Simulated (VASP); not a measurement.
# TaSeS (P3m1) in VASP: further runs

The runs below take TaSeS through single point, with PBEsol.

All numbers are computed with VASP 6.6.1; they aren't measurements. Logs are shortened: lines on timing, memory, paths and dates and some standing lists are left out, and cuts for length are marked.

## Step 1: The cell of the first run

The structure is trigonal, space group P3m1 (No. 156). The conventional cell has a = 3.433 Å, b = 3.433 Å, c = 6.400 Å, α = 90.00°, β = 90.00°, γ = 120.00°. Within 3.3 Å of Ta (site symmetry 3m) lie 3 S at 2.49 Å and 3 Se at 2.62 Å. Se (site symmetry 3m) has 3 Ta at 2.62 Å and 6 Se at 3.43 Å within 3.5 Å. S (site symmetry 3m) has 3 Ta at 2.49 Å within 3.3 Å.

## Step 2: Single point, PBEsol

The input, INCAR:

```
ALGO = Normal ; EDIFF = 1E-6
ENCUT = 500 ; GGA = PS
GGA_COMPAT = F ; ISIF = 2
ISMEAR = 1 ; LASPH = T
LCHARG = F ; LREAL = F
LWAVE = F ; NBANDS = 18
NELM = 120 ; PREC = Accurate
SIGMA = 0.15
```

The input, KPOINTS:

```
k-points
0
Gamma
  3 3 1
```

The input, POSCAR:

```
TaSeS
1.0
    3.4333277700      0.0000000000      0.0000000000
   -1.7166638800      2.9733490700      0.0000000000
    0.0000000000      0.0000000000      6.3999500000
Ta Se S
1 1 1
Direct
    0.0000000000      0.0000000000      0.0105970000
    0.6666666667      0.3333333333      0.7439080000
    0.3333333333      0.6666666667      0.2454950000
```

Potentials or basis: VASP PAW PBE potentials, release 64 (Ta_pv, Se, S).

The run is started by

```sh
$ cat potpaw_PBE.64/Ta_pv/POTCAR potpaw_PBE.64/Se/POTCAR potpaw_PBE.64/S/POTCAR > POTCAR
$ mpirun -np 1 vasp_std > vasp.out
```

OUTCAR:

```text
EDIFF = 1E-6
   ENCUT = 500
   GGA = PS
   ISIF = 2
   ISMEAR = 1
   LASPH = T
   LREAL = F
   NELM = 120
   PREC = Accurate

 ion  position               nearest neighbor table
   1  0.000  0.000  0.011-   3 2.49   3 2.49   3 2.49   2 2.62   2 2.62   2 2.62
   2  0.667  0.333  0.744-   1 2.62   1 2.62   1 2.62
   3  0.333  0.667  0.245-   1 2.49   1 2.49   1 2.49

  LATTYP: Found a hexagonal cell.
 ALAT       =     3.4333277700
 C/A-ratio  =     1.8640661273

  Lattice vectors:

 A1 = (   3.4333277700,   0.0000000000,   0.0000000000)
 A2 = (  -1.7166638800,   2.9733490700,   0.0000000000)
 A3 = (   0.0000000000,   0.0000000000,   6.3999500000)

Analysis of symmetry for initial positions (statically):
=====================================================================
 Subroutine PRICEL returns:
 Original cell was already a primitive cell.

 Routine SETGRP: Setting up the symmetry group for a
 hexagonal supercell.

 Subroutine GETGRP returns: Found  6 space group operations
 (whereof  6 operations were pure point group operations)
 out of a pool of 24 trial point group operations.

The static configuration has the point symmetry C_3v.

Analysis of symmetry for dynamics (positions and initial velocities):
=====================================================================
 Subroutine PRICEL returns:
 Original cell was already a primitive cell.

 Routine SETGRP: Setting up the symmetry group for a
 hexagonal supercell.

 Subroutine GETGRP returns: Found  6 space group operations
 (whereof  6 operations were pure point group operations)
 out of a pool of 24 trial point group operations.

The dynamic configuration has the point symmetry C_3v.

 Subroutine INISYM returns: Found  6 space group operations
 (whereof  6 operations are pure point group operations),
 and found     1 'primitive' translations

----------------------------------------------------------------------------------------

                                     Primitive cell

  volume of cell :      65.3338

  direct lattice vectors                    reciprocal lattice vectors
     3.433327770  0.000000000  0.000000000     0.291262608  0.168160544  0.000000000
[... 60 lines left out ...]
   ISPIN  =      1    spin polarized calculation?
   LNONCOLLINEAR =      F non collinear calculations
   LSORBIT =      F    spin-orbit coupling
   LASPH  =      T    aspherical Exc in radial PAW
   ENCUT  =  500.0 eV  36.75 Ry    6.06 a.u.   6.26  6.26 11.67*2*pi/ulx,y,z
   NELM   =    120;   NELMIN=  2; NELMDL= -5     # of ELM steps
   EDIFF  = 0.1E-05   stopping-criterion for ELM
   LREAL  =      F    real-space projection
   EDIFFG = 0.1E-04   stopping-criterion for IOM
   NSW    =      0    number of steps for IOM
   IBRION =     -1    ionic relax: 0-MD 1-quasi-New 2-CG
   NFREE  =      0    steps in history (QN), initial steepest desc. (CG)
   ISIF   =      2    stress and relaxation
   ISYM   =      2    0-nonsym 1-usesym 2-fastsym
   POTIM  = 0.5000    time-step for ionic-motion
   TEBEG  =    0.0;   TEEND  =   0.0 temperature during run
   PSTRESS=    0.0 pullay stress
   NELECT =      23.0000    total number of electrons
   NUPDOWN=      -1.0000    fix difference up-down
   EMIN   =  10.00;   EMAX   =-10.00  energy-range for DOS
   EFERMI =   0.00;   METHOD = LEGACY
   ISMEAR =     1;   SIGMA  =   0.15  broadening in eV -4-tet -1-fermi 0-gaus
   EFERMI_NEDOS =   21; number of points for ismear=-14 and -15
   IALGO  =     38    algorithm
   IMIX   =      4    mixing-type and parameters
     AMIX     =   0.40;   BMIX     =  1.00
     AMIX_MAG =   1.60;   BMIX_MAG =  1.00
  volume/ion in A,a.u.               =      21.78       146.96
  Fermi-wavevector in a.u.,A,eV,Ry     =   1.155948  2.184424 18.180311  1.336215
  Thomas-Fermi vector in A             =   2.292572
   LORBIT       =      0    0 simple, 1 ext, 2 COOP (PROOUT), +10 PAW based schemes
   GGA     = PS    functional components
   LHFCALC =     F    Hartree Fock is set to
   AEXX    =    0.0000 exact exchange contribution
   IVDW    =     0    specifies the selected vdW correction
   LEPSILON=     F    determine dielectric tensor
   LRPA    =     F    only Hartree local field effects (RPA)
 non-spin polarized calculation
 Methfessel and Paxton  Order N= 1 SIGMA  =   0.15
  energy-cutoff  :      500.00
  volume of cell :       65.33
 maximum number of plane-waves:      1665
 NGX is ok and might be reduce to    28
   NGX = 13   NGY = 13   NGZ = 23

 number of electron      23.0000002 magnetization

 Free energy of the ion-electron system (eV)
  ---------------------------------------------------
  ext. energy  EPLUGINS =         0.00000000
  ---------------------------------------------------
  free energy    TOTEN  =       -23.47329800 eV

  energy without entropy =      -23.46706203  energy(sigma->0) =      -23.47121935

 E-fermi :   4.1298     XC(G=0): -10.2350

 val. band max:        3.7401466485   @ k =   0.3333  -0.0000   0.0000
 cond. band min:       4.1767794090   @ k =   0.0000   0.0000   0.0000
 fundamental gap:      0.4366327605
 Fermi energy:         4.1298389763

 k-point     1 :       0.0000    0.0000    0.0000
  band No.  band energies     occupation
      1     -30.7302      2.00000
      2     -30.7302      2.00000
      3     -30.7245      2.00000
      4     -10.2796      2.00000
      5      -8.7505      2.00000
      6      -2.0911      2.00000
[... 40 lines left out ...]
      5      -8.2749      2.00000
      6      -0.9620      2.00000
[... 10 lines left out ...]
     17       9.4356      0.00000
     18      13.1974      0.00000

------------------------ aborting loop because EDIFF is reached ----------------------------------------

  FORCE on cell =-STRESS in cart. coord.  units (eV):
  Direction    XX          YY          ZZ          XY          YZ          ZX
  --------------------------------------------------------------------------------------
  -------------------------------------------------------------------------------------
  Total       -2.0994084     -2.0994084     -1.1312631     -0.0000000     -0.0000000     -0.0000000
  in kB      -51.4837015    -51.4837015    -27.7419173     -0.0000001     -0.0000000     -0.0000000
  external PRESSURE =     -43.5697734 kB  Pullay stress =       0.0000000 kB

 VOLUME and BASIS-vectors are now :
 -----------------------------------------------------------------------------
  energy-cutoff  :      500.00
  volume of cell :       65.33
      direct lattice vectors                 reciprocal lattice vectors
     3.433327770  0.000000000  0.000000000     0.291262608  0.168160544  0.000000000
    -1.716663880  2.973349070  0.000000000     0.000000000  0.336321090  0.000000000
     0.000000000  0.000000000  6.399950000     0.000000000  0.000000000  0.156251221

 POSITION                                       TOTAL-FORCE (eV/Angst)
 -----------------------------------------------------------------------------------
      0.00000      0.00000      0.06782        -0.000000      0.000000      0.231839
      1.71666      0.99112      4.76097        -0.000000     -0.000000      0.010303
      0.00000      1.98223      1.57116         0.000000     -0.000000     -0.242142
 -----------------------------------------------------------------------------------
    total drift:                                0.000000     -0.000000     -0.000071

  FREE ENERGIE OF THE ION-ELECTRON SYSTEM (eV)
  ---------------------------------------------------
  free  energy   TOTEN  =       -23.4732980045 eV

  energy  without entropy=      -23.4670620294  energy(sigma->0) =      -23.47121935
```

OSZICAR:

```text
N       E                     dE             d eps       ncg     rms          rms(c)
DAV:   1     0.139701521552E+03    0.13970E+03   -0.11092E+04   108   0.110E+03
DAV:   2    -0.175870215371E+02   -0.15729E+03   -0.15364E+03   154   0.265E+02
DAV:   3    -0.247610310319E+02   -0.71740E+01   -0.71314E+01   118   0.537E+01
DAV:   4    -0.248692968168E+02   -0.10827E+00   -0.10822E+00   148   0.712E+00
DAV:   5    -0.248703701065E+02   -0.10733E-02   -0.10733E-02   132   0.702E-01    0.164E+01
DAV:   6    -0.236706018717E+02    0.11998E+01   -0.63723E+00   124   0.143E+01    0.830E+00
DAV:   7    -0.235033551083E+02    0.16725E+00   -0.13348E+00   122   0.537E+00    0.444E+00
DAV:   8    -0.234771026834E+02    0.26252E-01   -0.12157E-01   124   0.228E+00    0.590E-01
DAV:   9    -0.234731832540E+02    0.39194E-02   -0.23861E-02   132   0.821E-01    0.355E-01
DAV:  10    -0.234732536410E+02   -0.70387E-04   -0.28896E-03   118   0.334E-01    0.107E-01
DAV:  11    -0.234732597479E+02   -0.61068E-05   -0.20292E-04   132   0.100E-01    0.491E-02
DAV:  12    -0.234732946344E+02   -0.34887E-04   -0.62494E-05   124   0.505E-02    0.243E-02
DAV:  13    -0.234732961922E+02   -0.15578E-05   -0.36708E-06   134   0.122E-02    0.122E-02
DAV:  14    -0.234732981029E+02   -0.19108E-05   -0.28203E-06   124   0.955E-03    0.232E-03
DAV:  15    -0.234732980045E+02    0.98422E-07   -0.29756E-07    60   0.317E-03
   1 F= -.23473298E+02 E0= -.23471219E+02  d E =-.623598E-02
```

stdout:

```text
POSCAR found type information on POSCAR TaSeS
 POSCAR found :  3 types and       3 ions
 scaLAPACK will be used
 -----------------------------------------------------------------------------
|                                                                             |
|                                                                             |
|     You enforced a specific xc type in the INCAR file but a different       |
|     I HOPE YOU KNOW WHAT YOU ARE DOING!                                     |
|                                                                             |
 -----------------------------------------------------------------------------

 LDA part: xc-table for (Slater+PW92), standard interpolation
 POSCAR, INCAR and KPOINTS ok, starting setup
 FFT: planning ... GRIDC
 FFT: planning ... GRID_SOFT
 FFT: planning ... GRID
 WAVECAR not read
 entering main loop
```

Run time: 4.9 s. Hardware: 1 thread of Intel Xeon 6975P-C (Granite Rapids), shared host; peak memory 0.17 GiB.

Results:

| Quantity | Value |
| --- | --- |
| Free energy | -23.4733 eV |
| Pressure | -4.4 GPa |
| Largest force | 0.242 eV/Å |
| Band gap on the k mesh | zero (an odd number of electrons rules out a gap without spin polarisation) |

Forces on the atoms (eV/Å):
```
Ta   0.000  0.000  0.232
Se   0.000  0.000  0.010
S    0.000  0.000 -0.242
```

Levels at points of the mesh, in eV from the Fermi level:
| k point | band 7 | band 8 | band 9 | band 10 | band 11 | band 12 | band 13 | band 14 | band 15 | band 16 |
| --- | --- | --- | --- | --- | --- | --- | --- | --- | --- | --- |
| (0.00, 0.00, 0.00) | -3.17 | -3.17 | -1.21 | 0.05 | 0.05 | 0.35 | 0.53 | 0.53 | 4.12 | 4.12 |

Caveat: the k points lie up to 0.98 Å⁻¹ apart, too coarse for converged energies and pressures of a metal; the PAW data sets were made with another functional, which shifts forces and pressure a little; spin-orbit coupling is left out, which moves the levels of the heavy elements; this functional lacks dispersion, which binds the layers, so the pressure and a relaxed spacing across them are unreliable.

## Step 3: Single point, PBEsol

The input, INCAR:

```
PREC     = Accurate       # precision mode
ENCUT    = 500            # plane-wave cutoff, eV
EDIFF    = 1E-6           # SCF threshold, eV
ISMEAR   = 1              # smearing method
SIGMA    = 0.15           # smearing width, eV
LREAL    = False          # projectors in reciprocal space
LASPH    = True           # aspherical terms in the spheres
NELM     = 120            # most SCF steps
ALGO     = Normal         # electronic algorithm
ISIF     = 2              # what is computed and relaxed
LWAVE    = False          # write WAVECAR
LCHARG   = False          # write CHGCAR
GGA      = PS             # functional
NBANDS   = 18             # bands
GGA_COMPAT= False
```

The input, KPOINTS:

```
Automatic mesh
0
Gamma
  4 4 2
```

POSCAR is that of step 2.

Potentials or basis: VASP PAW PBE potentials, release 64 (Ta_pv, Se, S).

The run is started by

```sh
$ cat potpaw_PBE.64/Ta_pv/POTCAR potpaw_PBE.64/Se/POTCAR potpaw_PBE.64/S/POTCAR > POTCAR
$ mpirun -np 1 vasp_std > vasp.out
```

Run time: 6.6 s. Hardware: 1 thread of Intel Xeon 6975P-C (Granite Rapids), shared host; peak memory 0.18 GiB.

It converged, with:

| Quantity | Value |
| --- | --- |
| Free energy | -23.5815 eV |
| Pressure | -4.4 GPa |
| Largest force | 0.420 eV/Å |
| Band gap on the k mesh | zero (an odd number of electrons rules out a gap without spin polarisation) |

Forces in eV/Å, atoms in the order of the input:
```
Ta   0.000  0.000 -0.127
Se   0.000  0.000  0.420
S    0.000  0.000 -0.293
```

Stress tensor (GPa, compression positive):
```
-4.99  0.00  0.00
 0.00 -4.99  0.00
 0.00  0.00 -3.14
```

Levels at points of the mesh, in eV from the Fermi level:
```
           k point  band 9  band 10  band 11  band 12  band 13  band 14
(0.00, 0.00, 0.00)   -1.23     0.06     0.06     0.31     0.49     0.49
(0.50, 0.00, 0.00)   -3.23    -2.88    -1.42    -0.61     2.62     3.12
(0.00, 0.00, 0.50)   -3.13    -0.04    -0.04     0.48     0.48     1.09
(0.50, 0.00, 0.50)   -3.32    -1.99    -1.23    -0.91     2.62     3.10
```

Caveat: the k points lie up to 0.53 Å⁻¹ apart, too coarse for converged energies and pressures of a metal; the PAW data sets were made with another functional, which shifts forces and pressure a little; spin-orbit coupling is left out, which moves the levels of the heavy elements; this functional lacks dispersion, which binds the layers, so the pressure and a relaxed spacing across them are unreliable.

## Step 4: Single point, PBEsol

The input, INCAR:

```
SYSTEM = TaSeS
ALGO = Normal
EDIFF = 1E-6
ENCUT = 500
GGA = PS
GGA_COMPAT = .False.
ISIF = 2
ISMEAR = 1
LASPH = .True.
LCHARG = .False.
LREAL = .False.
LWAVE = .False.
NBANDS = 18
NELM = 120
PREC = Accurate
SIGMA = 0.15
```

The input, KPOINTS:

```
k-points
0
Gamma
  5 5 2
  0 0 0
```

POSCAR is that of step 3.

The run is started by

```sh
$ cat potpaw_PBE.64/Ta_pv/POTCAR potpaw_PBE.64/Se/POTCAR potpaw_PBE.64/S/POTCAR > POTCAR
$ mpirun -np 1 vasp_std > vasp.out
```

It took 7.8 s on 1 thread of Intel Xeon 6975P-C (Granite Rapids), shared host; peak memory 0.18 GiB.

Results (log left out):

| Item | Value |
| --- | --- |
| Free energy | -23.5639 eV |
| Pressure | -3.8 GPa |
| Largest force | 0.597 eV/Å |
| Band gap on the k mesh | zero (an odd number of electrons rules out a gap without spin polarisation) |

Forces on the atoms (eV/Å):
```
Ta   0.000  0.000 -0.287
Se   0.000  0.000  0.597
S    0.000  0.000 -0.309
```

Stress tensor (GPa, compression positive):
```
-3.70  0.00  0.00
 0.00 -3.70  0.00
 0.00  0.00 -4.10
```

Levels at points of the mesh, in eV from the Fermi level:
```
           k point  band 9  band 10  band 11  band 12  band 13  band 14
(0.00, 0.00, 0.00)   -1.52    -0.21    -0.21    -0.02     0.16     0.16
(0.00, 0.00, 0.50)   -3.42    -0.31    -0.31     0.14     0.14     0.77
```

Caveat: the k points lie up to 0.49 Å⁻¹ apart, too coarse for converged energies and pressures of a metal; the PAW data sets were made with another functional, which shifts forces and pressure a little; spin-orbit coupling is left out, which moves the levels of the heavy elements; this functional lacks dispersion, which binds the layers, so the pressure and a relaxed spacing across them are unreliable.

## Step 5: Summary

| k mesh | gap on the mesh (eV) | pressure (GPa) | largest force (eV/Å) |
| --- | --- | --- | --- |
| 3 × 3 × 1 | none | -4.4 | 0.24 |
| 4 × 4 × 2 | none | -4.4 | 0.42 |
| 5 × 5 × 2 | none | -3.8 | 0.60 |

Alike in all rows: task single point; level PBEsol; potentials or basis VASP PAW PBE potentials, release 64 (Ta_pv, Se, S); no spin polarisation; cell as given; cutoff (eV) 500; smearing methfessel-paxton 0.15 eV.

Caveats: all runs use coarse meshes; the PAW data sets were made with another functional, which shifts forces and pressure a little; spin-orbit coupling is left out, which moves the levels of the heavy elements; this functional lacks dispersion, which binds the layers, so the pressure and a relaxed spacing across them are unreliable.

Total energies depend on the potentials used, so only differences within one code and one set of settings carry meaning.
